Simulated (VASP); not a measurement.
# TiO2: X-ray absorption with a core hole, part 2 of 4

Aim: an X-ray absorption edge of TiO2 by the supercell core-hole method. The cell has space group C2/c, a computed entry that need not be the common form of this compound. The start is a computed cell from the Materials Project.

VASP 6.6.1, plane waves and PAW; the level of theory is named at each step.

Still holding for the runs below: This run has no spin polarisation, although Ti can carry a moment.

So far. Step 2 (Relaxation): At LDA, with these data sets, the largest force is down to 0.0098 eV/Å.

## Step 3: Supercell without a hole

This step: LDA, no spin polarisation; plane waves and PAW (Ti_sv, Ti_sv, O) (VASP 6.6.1).

System of this step: TiO2. The cell holds 48 atoms: 16 Ti and 32 O. Cell: a = 7.655 Å, b = 7.655 Å, c = 10.944 Å, α = 109.9°, β = 109.9°, γ = 90.0°. It derives from TiO2, repeated 2×2×2. Nearest the centre at fractional (0.064, 0.436, 0.125): Ti1 at 0.00 Å, O25 at 1.96 Å, O41 at 1.96 Å, O43 at 1.96 Å, O29 at 1.96 Å, O19 at 1.98 Å, O38 at 1.98 Å, Ti14 at 3.07 Å.

The cell without a hole gives, with ICORELEVEL = 1, the Kohn-Sham core levels of the initial state. It is a supercell, which puts a hole 7.7 Å from its nearest image.

INCAR reads:

```
SYSTEM = TiO2
PREC = Accurate
ENCUT = 400
EDIFF = 1E-05
NELM = 100
ISMEAR = 0
SIGMA = 0.05
LREAL = Auto
ALGO = Fast
GGA = CA
NBANDS = 232
LASPH = .TRUE.
LWAVE = .FALSE.
LCHARG = .FALSE.
NCORE = 8
ICORELEVEL = 1
```

POSCAR reads:

```
TiO2
1.0
    5.4120680000     -5.4133100000      0.0000000000
    5.4120680000      5.4133100000      0.0000000000
   -5.2670620000      0.0000000000      9.5932740000
Ti Ti O
1 15 32
Direct
    0.0641883155      0.4358116845      0.1250000000
    0.0641883155      0.4358116845      0.6250000000
    0.0641883155      0.9358116845      0.1250000000
    0.0641883155      0.9358116845      0.6250000000
    0.5641883155      0.4358116845      0.1250000000
    0.5641883155      0.4358116845      0.6250000000
    0.5641883155      0.9358116845      0.1250000000
    0.5641883155      0.9358116845      0.6250000000
    0.4358116845      0.0641883155      0.3750000000
    0.4358116845      0.0641883155      0.8750000000
    0.4358116845      0.5641883155      0.3750000000
    0.4358116845      0.5641883155      0.8750000000
    0.9358116845      0.0641883155      0.3750000000
    0.9358116845      0.0641883155      0.8750000000
    0.9358116845      0.5641883155      0.3750000000
    0.9358116845      0.5641883155      0.8750000000
    0.1648986340      0.0425261808      0.3314415482
    0.1648986341      0.0425261809      0.8314415481
    0.1648986340      0.5425261808      0.3314415482
    0.1648986341      0.5425261808      0.8314415481
    0.6648986341      0.0425261808      0.3314415482
    0.6648986341      0.0425261808      0.8314415481
    0.6648986341      0.5425261808      0.3314415482
    0.6648986341      0.5425261808      0.8314415481
    0.3351013660      0.4574738192      0.1685584519
    0.3351013660      0.4574738192      0.6685584519
    0.3351013660      0.9574738192      0.1685584519
    0.3351013660      0.9574738192      0.6685584519
    0.8351013660      0.4574738192      0.1685584519
    0.8351013660      0.4574738192      0.6685584519
    0.8351013659      0.9574738191      0.1685584519
    0.8351013660      0.9574738192      0.6685584519
    0.4574738192      0.3351013659      0.4185584518
    0.4574738192      0.3351013659      0.9185584518
    0.4574738192      0.8351013660      0.4185584518
    0.4574738192      0.8351013660      0.9185584518
    0.9574738192      0.3351013659      0.4185584518
    0.9574738191      0.3351013659      0.9185584518
    0.9574738192      0.8351013660      0.4185584518
    0.9574738191      0.8351013659      0.9185584518
    0.0425261808      0.1648986340      0.0814415482
    0.0425261809      0.1648986340      0.5814415482
    0.0425261808      0.6648986340      0.0814415482
    0.0425261809      0.6648986341      0.5814415482
    0.5425261808      0.1648986340      0.0814415482
    0.5425261808      0.1648986340      0.5814415482
    0.5425261808      0.6648986340      0.0814415482
    0.5425261808      0.6648986340      0.5814415482
```

KPOINTS reads:

```
Automatic mesh
0
Gamma
2 2 2
0 0 0
```

The projector-augmented-wave data sets are Ti_sv, Ti_sv and O (PBE family, release 64).

Command:

```bash
mpirun -np 8 vasp_std
```

What it wrote:

```text
[banner, memory and clock lines left out]
running    8 mpi-ranks, on    1 nodes
 distrk:  each k-point on    8 cores,    1 groups
 distr:  one band on    8 cores,    1 groups

 POSCAR found type information on POSCAR TiTiO
 POSCAR found :  3 types and      48 ions
 [... a notice as in an earlier step ...]

 [... a notice as in an earlier step ...]

 LDA part: xc-table for (Slater(with rela. corr.)+CA(PZ))
 , standard interpolation
 POSCAR, INCAR and KPOINTS ok, starting setup
 FFT: planning ... GRIDC
 FFT: planning ... GRID_SOFT
 FFT: planning ... GRID
 WAVECAR not read
 entering main loop
       N       E                     dE             d eps       ncg     rms          rms(c)
DAV:   1     0.575779574834E+04    0.57578E+04   -0.16028E+05  2792   0.164E+03
DAV:   2     0.738376561375E+03   -0.50194E+04   -0.47710E+04  2784   0.553E+02
DAV:   3    -0.483914499471E+03   -0.12223E+04   -0.11871E+04  3280   0.245E+02
DAV:   4    -0.593764503270E+03   -0.10985E+03   -0.10947E+03  3888   0.805E+01
DAV:   5    -0.602451143382E+03   -0.86866E+01   -0.86831E+01  4424   0.177E+01    0.883E+01
RMM:   6    -0.473439230130E+03    0.12901E+03   -0.79228E+02  4116   0.614E+01    0.265E+01
RMM:   7    -0.468300560499E+03    0.51387E+01   -0.62896E+01  3906   0.207E+01    0.207E+01
RMM:   8    -0.470521199597E+03   -0.22206E+01   -0.42331E+01  4046   0.150E+01    0.171E+01
RMM:   9    -0.470030655045E+03    0.49054E+00   -0.14879E+01  4301   0.856E+00    0.401E+00
RMM:  10    -0.470837331096E+03   -0.80668E+00   -0.66023E+00  4845   0.396E+00    0.825E+00
RMM:  11    -0.470682206360E+03    0.15512E+00   -0.30260E+00  4205   0.460E+00    0.296E+00
RMM:  12    -0.470813414860E+03   -0.13121E+00   -0.13788E+00  5416   0.178E+00    0.334E+00
RMM:  13    -0.470861901720E+03   -0.48487E-01   -0.49287E-01  5472   0.858E-01    0.383E+00
RMM:  14    -0.470870849834E+03   -0.89481E-02   -0.13484E-01  5446   0.512E-01    0.387E+00
RMM:  15    -0.470867296547E+03    0.35533E-02   -0.48786E-02  5199   0.350E-01    0.361E+00
RMM:  16    -0.470851000156E+03    0.16296E-01   -0.28446E-02  4905   0.407E-01    0.276E+00
RMM:  17    -0.470846764946E+03    0.42352E-02   -0.10977E-02  5116   0.235E-01    0.241E+00
RMM:  18    -0.470843810829E+03    0.29541E-02   -0.64434E-03  5041   0.170E-01    0.207E+00
RMM:  19    -0.470839324426E+03    0.44864E-02   -0.92287E-03  4763   0.253E-01    0.144E+00
RMM:  20    -0.470837452720E+03    0.18717E-02   -0.74842E-03  4991   0.200E-01    0.997E-01
RMM:  21    -0.470836563386E+03    0.88933E-03   -0.37746E-03  5077   0.163E-01    0.518E-01
RMM:  22    -0.470836189860E+03    0.37353E-03   -0.47857E-03  5263   0.172E-01    0.714E-02
WARNING in EDDRMM: call to ZHEGV failed, returncode =   6  3    117
RMM:  23    -0.470836310568E+03   -0.12071E-03   -0.13382E-03  5208   0.662E-02    0.103E-01
RMM:  24    -0.470836301753E+03    0.88149E-05   -0.33067E-04  4740   0.323E-02    0.935E-02
WARNING in EDDRMM: call to ZHEGV failed, returncode =   6  3     33
RMM:  25    -0.470836281252E+03    0.20501E-04   -0.16363E-04  4788   0.319E-02    0.335E-02
RMM:  26    -0.470836279446E+03    0.18060E-05   -0.88030E-05  4388   0.191E-02
   1 F= -.47083628E+03 E0= -.47083628E+03  d E =-.156945E-22
```

The job ended after 3.3 min (8 MPI ranks of Intel Xeon 6975P-C (Granite Rapids), shared host; peak memory 1.5 GiB; 26 min of CPU time).

Parts of OUTCAR (step 3):

```text
  LATTYP: Found a base centered monoclinic cell.
 ALAT       =    10.8241360000
 B/A-ratio  =     1.0002294871
 C/A-ratio  =     1.0110809974
 COS(beta)  =    -0.4812705001

 Subroutine GETGRP returns: Found  2 space group operations
 (whereof  1 operations were pure point group operations)

The static configuration has the point symmetry C_1 .
 The point group associated with its full space group is C_2 .

 Found      6 irreducible k-points:

   k-points           NKPTS =      6   k-points in BZ     NKDIM =      6   number of bands    NBANDS=    232

   dimension x,y,z NGX =    50 NGY =   50 NGZ =   72
   dimension x,y,z NGXF=   100 NGYF=  100 NGZF=  144

   ENCUT  =  400.0 eV  29.40 Ry    5.42 a.u.  12.48 12.48 17.85*2*pi/ulx,y,z

   NELECT =     384.0000    total number of electrons

 the core state eigenenergies are
   1-  1s  -4859.9555  2s   -528.8799  2p   -436.1399
   2-  1s  -4859.9555  2s   -528.8799  2p   -436.1399
   3-  1s  -4859.9555  2s   -528.8799  2p   -436.1399
   4-  1s  -4859.9555  2s   -528.8799  2p   -436.1399
   5-  1s  -4859.9555  2s   -528.8799  2p   -436.1399
   6-  1s  -4859.9555  2s   -528.8799  2p   -436.1399
   7-  1s  -4859.9555  2s   -528.8799  2p   -436.1399
   8-  1s  -4859.9555  2s   -528.8799  2p   -436.1399
   9-  1s  -4859.9555  2s   -528.8798  2p   -436.1398
  10-  1s  -4859.9555  2s   -528.8798  2p   -436.1398
  11-  1s  -4859.9555  2s   -528.8799  2p   -436.1399
  12-  1s  -4859.9555  2s   -528.8799  2p   -436.1399
  13-  1s  -4859.9555  2s   -528.8799  2p   -436.1399
  14-  1s  -4859.9555  2s   -528.8799  2p   -436.1399
  15-  1s  -4859.9555  2s   -528.8799  2p   -436.1399
  16-  1s  -4859.9555  2s   -528.8799  2p   -436.1399
  17-  1s   -501.6618
  18-  1s   -501.6618
  19-  1s   -501.6619
  20-  1s   -501.6619
  21-  1s   -501.6618
  22-  1s   -501.6617
  23-  1s   -501.6618
  24-  1s   -501.6618
  25-  1s   -501.6619
  26-  1s   -501.6618
  27-  1s   -501.6618
  28-  1s   -501.6618
  29-  1s   -501.6619
  30-  1s   -501.6618
  31-  1s   -501.6618
  32-  1s   -501.6617
  33-  1s   -501.6618
  34-  1s   -501.6618
  35-  1s   -501.6617
  36-  1s   -501.6618
  37-  1s   -501.6619
  38-  1s   -501.6619
  39-  1s   -501.6618
[...]
47-  1s   -501.6618
  48-  1s   -501.6617

 E-fermi :   2.9965

 k-point     1 :       0.0000    0.0000    0.0000
  band No.  band energies     occupation
    ...
    188       2.6166      2.00000
    189       2.6468      2.00000
    190       2.6468      2.00000
    191       2.6477      2.00000
    192       2.6523      2.00000
    193       4.6812      0.00000
    194       5.0339      0.00000
    195       5.0339      0.00000
    196       5.4126      0.00000
    197       5.7395      0.00000
    ...

 k-point     2 :       0.5000    0.0000    0.0000
  band No.  band energies     occupation
    ...
    188       2.2303      2.00000
    189       2.4148      2.00000
    190       2.4148      2.00000
    191       2.4342      2.00000
    192       2.4342      2.00000
    193       5.3703      0.00000
    194       5.3707      0.00000
    195       5.5195      0.00000
    196       5.5199      0.00000
    197       5.6736      0.00000
    ...

  Total      -65.5695214    -65.5858143    -53.3835646      0.0000000      0.0000000     -2.8424165
  in kB     -186.8915255   -186.9379648   -152.1581309      0.0000000      0.0000000     -8.1016843
  external PRESSURE =    -175.3292071 kB  Pullay stress =       0.0000000 kB

  energy-cutoff  :      400.00
  volume of cell :      562.11
      direct lattice vectors                 reciprocal lattice vectors
     5.412068000 -5.413310000  0.000000000     0.092386127 -0.092364930  0.050723398
     5.412068000  5.413310000  0.000000000     0.092386127  0.092364930  0.050723398
    -5.267062000  0.000000000  9.593274000     0.000000000  0.000000000  0.104239700

 POSITION                                       TOTAL-FORCE (eV/Angst)
 -----------------------------------------------------------------------------------
      2.04765      2.01171      1.19916         0.000000      0.003035      0.000000
     -0.58588      2.01171      5.99580         0.000000      0.003046      0.000000
      4.75369      4.71837      1.19916        -0.000344      0.002846     -0.000120
      2.12015      4.71837      5.99580         0.000217      0.002861      0.000188
      4.75369     -0.69494      1.19916         0.000344      0.002846      0.000120
      2.12015     -0.69494      5.99580        -0.000217      0.002861     -0.000188
      7.45972      2.01171      1.19916         0.000000      0.002674      0.000000
      4.82619      2.01171      5.99580         0.000000      0.002937      0.000000
      0.73089     -2.01171      3.59748         0.000153     -0.002654     -0.000210
     -1.90265     -2.01171      8.39411        -0.000153     -0.002654      0.000210
      3.43692      0.69494      3.59748        -0.000180     -0.002847     -0.000127
      0.80339      0.69494      8.39411        -0.000072     -0.003018      0.000139
      3.43692     -4.71837      3.59748         0.000072     -0.003018     -0.000139
      0.80339     -4.71837      8.39411         0.000180     -0.002847      0.000127
      6.14295     -2.01171      3.59748        -0.000221     -0.002946     -0.000249
      3.50942     -2.01171      8.39411         0.000221     -0.002946      0.000249
     -0.62313     -0.66244      3.17961        -0.005227      0.003192     -0.005528
     -3.25666     -0.66244      7.97625        -0.005180      0.003160     -0.005540
      2.08291      2.04421      3.17961        -0.005164      0.003130     -0.005565
     -0.55062      2.04421      7.97625        -0.005177      0.003135     -0.005510
      2.08291     -3.36910      3.17961        -0.005191      0.003157     -0.005556
     -0.55062     -3.36910      7.97625        -0.005173      0.003141     -0.005551
      4.78894     -0.66244      3.17961        -0.005177      0.003139     -0.005539
      2.15541     -0.66244      7.97625        -0.005188      0.003157     -0.005527
      3.40166      0.66244      1.61703         0.005172     -0.003164      0.005539
      0.76813      0.66244      6.41366         0.005225     -0.003185      0.005554
      6.10770      3.36910      1.61703         0.005209     -0.003183      0.005540
      3.47417      3.36910      6.41366         0.005148     -0.003142      0.005531
      6.10770     -2.04421      1.61703         0.005182     -0.003171      0.005528
      3.47417     -2.04421      6.41366         0.005194     -0.003161      0.005550
      8.81373      0.66244      1.61703         0.005167     -0.003148      0.005532
      6.18020      0.66244      6.41366         0.005185     -0.003148      0.005559
      2.08490     -0.66244      4.01535         0.005180      0.003160      0.005540
     -0.54863     -0.66244      8.81198         0.005227      0.003192      0.005528
      4.79093      2.04421      4.01535         0.005173      0.003141      0.005551
      2.15740      2.04421      8.81198         0.005191      0.003157      0.005556
      4.79093     -3.36910      4.01535         0.005177      0.003135      0.005510
      2.15740     -3.36910      8.81198         0.005164      0.003130      0.005565
[...]
-----------------------------------------------------------------------------------
    total drift:                                0.000002      0.000263     -0.000004

  FREE ENERGIE OF THE ION-ELECTRON SYSTEM (eV)
  ---------------------------------------------------
  free  energy   TOTEN  =      -470.8362794458 eV

  energy  without entropy=     -470.8362794458  energy(sigma->0) =     -470.83627945

[... 6 further parts left out ...]
```

These are scalar-relativistic Kohn-Sham levels of the ground state, with no core hole, so they are not binding energies.

Numbers from this step:

```
free energy (TOTEN) : -470.8363 eV
Fermi energy        : 2.997 eV
pressure            : -17.53 GPa
```

The two shallowest core shells, for the first atom of each element alone. Core levels, by row:

| atom | shell | level below the valence-band top (eV) |
| --- | --- | --- |
| Ti1 | 2s | 531.5 |
| Ti1 | 2p | 438.8 |
| O17 | 1s | 504.3 |

(Part 2 of 4 ends here.)

[Lines on the potential files, build, host, timing and source positions are cut from VASP's logs without a mark.]

[Logs are printed without paths, hosts, clocks, repeated set-up lines and the standing remarks that a program may print on its own settings, such as how far it seeks lower states.]

[Hosts, paths, dates, database ids (printed as entryN), source tags and the programs' standing remarks are cut or masked in the printed files.]
